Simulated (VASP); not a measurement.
# BIr (P-6m2) in VASP: notebook, part 2 of 2

VASP 6.6.1. The steps go on from the part before.

### Step 4. Single point, r2SCAN

Input file POSCAR:

```
BIr
1.0
    2.9469792488      0.0000000000      0.0000000000
   -1.4734896244      2.5521588939      0.0000000000
    0.0000000000      0.0000000000      2.8802933395
B Ir
1 1
Direct
    0.3333333333      0.6666666667      0.5000000000
    0.0000000000      0.0000000000      0.0000000000
```

Input file INCAR.step1:

```
ALGO = Normal ; EDIFF = 1E-4
ENCUT = 520 ; GGA = PE
ISMEAR = 0 ; LASPH = T
LCHARG = F ; LREAL = F
LWAVE = T ; NBANDS = 13
NELM = 100 ; PREC = Accurate
SIGMA = 0.15
```

Input file INCAR.step2:

```
ALGO = Normal ; EDIFF = 1E-6
ENCUT = 520 ; ISIF = 2
ISMEAR = 0 ; ISTART = 1
LASPH = T ; LCHARG = F
LMIXTAU = T ; LREAL = F
LWAVE = F ; METAGGA = R2SCAN
NBANDS = 13 ; NELM = 100
PREC = Accurate ; SIGMA = 0.15
```

Input file KPOINTS:

```
k-points
0
Gamma
  21 21 20
```

Potentials or basis: VASP PAW PBE potentials, release 64 (B, Ir).

Run with:

```
cat potpaw_PBE.64/B/POTCAR potpaw_PBE.64/Ir/POTCAR > POTCAR
cp INCAR.step1 INCAR
mpirun -np 1 vasp_std > vasp.out
cp INCAR.step2 INCAR
mpirun -np 1 vasp_std > vasp.out
```

OUTCAR:

```text
EDIFF = 1E-6
   ENCUT = 520
   ISIF = 2
   ISMEAR = 0
   ISTART = 1
   LASPH = T
   LREAL = F
   METAGGA = R2SCAN
   NELM = 100
   PREC = Accurate

 ion  position               nearest neighbor table
   1  0.333  0.667  0.500-   2 2.23   2 2.23   2 2.23   2 2.23   2 2.23   2 2.23
   2  0.000  0.000  0.000-   1 2.23   1 2.23   1 2.23   1 2.23   1 2.23   1 2.23

  LATTYP: Found a hexagonal cell.
 ALAT       =     2.9469792488
 C/A-ratio  =     0.9773714357

  Lattice vectors:

 A1 = (   2.9469792488,   0.0000000000,   0.0000000000)
 A2 = (  -1.4734896244,   2.5521588939,   0.0000000000)
 A3 = (   0.0000000000,   0.0000000000,   2.8802933395)

Analysis of symmetry for initial positions (statically):
=====================================================================
 Subroutine PRICEL returns:
 Original cell was already a primitive cell.

 Routine SETGRP: Setting up the symmetry group for a
 hexagonal supercell.

 Subroutine GETGRP returns: Found 12 space group operations
 (whereof 12 operations were pure point group operations)
 out of a pool of 24 trial point group operations.

The static configuration has the point symmetry D_3h.

[... 168 lines left out ...]

 k-point     1 :       0.0000    0.0000    0.0000
  band No.  band energies     occupation
      1      -4.8124      2.00000
      2       2.6789      2.00000
      3       4.2738      2.00000
      4       4.2738      2.00000
      5       7.7578      2.00000
      6       7.7578      2.00000
      7      10.5762      0.00000
      8      15.3352      0.00000
      9      15.3352      0.00000
     10      18.9671      0.00000
     11      23.1548      0.00000
     12      24.5791      0.00000
     13      24.5791      0.00000
[... 354 lines left out ...]
  band No.  band energies     occupation
      1      -3.2712      2.00000
      2       2.5946      2.00000
      3       3.7594      2.00000
      4       5.3758      2.00000
      5       5.7142      2.00000
      6       7.3912      2.00000
      7      12.2576      0.00000
      8      13.0686      0.00000
      9      14.1216      0.00000
     10      21.0575      0.00000
     11      22.8171      0.00000
     12      25.7498      0.00000
     13      27.3658      0.00000

 [... further k-points ...]
[... 5 lines left out ...]
  --------------------------------------------------------------------------------------
  -------------------------------------------------------------------------------------
  Total        0.7165539      0.7165539     -2.9867545      0.0000000      0.0000000      0.0000000
  in kB       52.9953676     52.9953676   -220.8963815      0.0000000      0.0000000      0.0000000
  external PRESSURE =     -38.3018821 kB  Pullay stress =       0.0000000 kB

 VOLUME and BASIS-vectors are now :
 -----------------------------------------------------------------------------
  energy-cutoff  :      520.00
  volume of cell :       21.66
      direct lattice vectors                 reciprocal lattice vectors
     2.946979249  0.000000000  0.000000000     0.339330520  0.195912567  0.000000000
    -1.473489624  2.552158894  0.000000000     0.000000000  0.391825134  0.000000000
     0.000000000  0.000000000  2.880293340     0.000000000  0.000000000  0.347186860

 POSITION                                       TOTAL-FORCE (eV/Angst)
 -----------------------------------------------------------------------------------
     -0.00000      1.70144      1.44015        -0.000000     -0.000000      0.000000
      0.00000      0.00000      0.00000         0.000000      0.000000      0.000000
 -----------------------------------------------------------------------------------
    total drift:                               -0.000000      0.000000      0.000000

  FREE ENERGIE OF THE ION-ELECTRON SYSTEM (eV)
  ---------------------------------------------------
  free  energy   TOTEN  =       -59.9755775469 eV

  energy  without entropy=      -59.9642986525  energy(sigma->0) =      -59.96993810
```

OUTCAR.step1:

```text
EDIFF = 1E-4
   ENCUT = 520
   GGA = PE
   ISMEAR = 0
   LASPH = T
[... 607 lines left out ...]
 -----------------------------------------------------------------------------------
     -0.00000      1.70144      1.44015         0.000000      0.000000      0.000000
      0.00000      0.00000      0.00000        -0.000000      0.000000      0.000000
 -----------------------------------------------------------------------------------
    total drift:                               -0.000000      0.000000      0.000000

  FREE ENERGIE OF THE ION-ELECTRON SYSTEM (eV)
  ---------------------------------------------------
  free  energy   TOTEN  =       -15.7982449437 eV

  energy  without entropy=      -15.7859694122  energy(sigma->0) =      -15.79210718
```

OSZICAR.step1:

```text
N       E                     dE             d eps       ncg     rms          rms(c)
DAV:   1     0.625395995588E+02    0.62540E+02   -0.56793E+03 13816   0.876E+02
DAV:   2    -0.151490178431E+02   -0.77689E+02   -0.70281E+02 14488   0.213E+02
DAV:   3    -0.174187985456E+02   -0.22698E+01   -0.22429E+01 17478   0.408E+01
DAV:   4    -0.174382450005E+02   -0.19446E-01   -0.19440E-01 15403   0.353E+00
DAV:   5    -0.174385942902E+02   -0.34929E-03   -0.34928E-03 17754   0.514E-01    0.221E+01
DAV:   6    -0.159736790722E+02    0.14649E+01   -0.11222E+01 16770   0.289E+01    0.545E+00
DAV:   7    -0.158219243027E+02    0.15175E+00   -0.90156E-01 16404   0.936E+00    0.438E+00
DAV:   8    -0.157995995966E+02    0.22325E-01   -0.19821E-02 15553   0.110E+00    0.761E-01
DAV:   9    -0.157982499997E+02    0.13496E-02   -0.47648E-03 19344   0.564E-01    0.618E-02
DAV:  10    -0.157982449437E+02    0.50560E-05   -0.15021E-04 10233   0.107E-01
   1 F= -.15798245E+02 E0= -.15792107E+02  d E =-.122755E-01
```

It took 5.2 min on 1 thread of AMD EPYC 9R45 (Zen 5), shared host; peak memory 0.25 GiB.

Results:

| Property | Result |
| --- | --- |
| Free energy | -59.9756 eV |
| Pressure | -3.8 GPa |
| Band gap on the k mesh | none (metal or under the smearing width) |

Levels at points of the mesh, in eV from the Fermi level:
| k point | band 4 | band 5 | band 6 | band 7 | band 8 | band 9 |
| --- | --- | --- | --- | --- | --- | --- |
| (0.00, 0.00, 0.00) | -5.19 | -1.70 | -1.70 | 1.11 | 5.87 | 5.87 |
| (0.00, 0.00, 0.50) | -4.31 | -3.93 | -3.93 | -0.11 | 5.05 | 5.05 |

Caveat: the PAW data sets were made with another functional, which shifts forces and pressure a little. Spin-orbit coupling is left out, which matters for the levels of Ir.
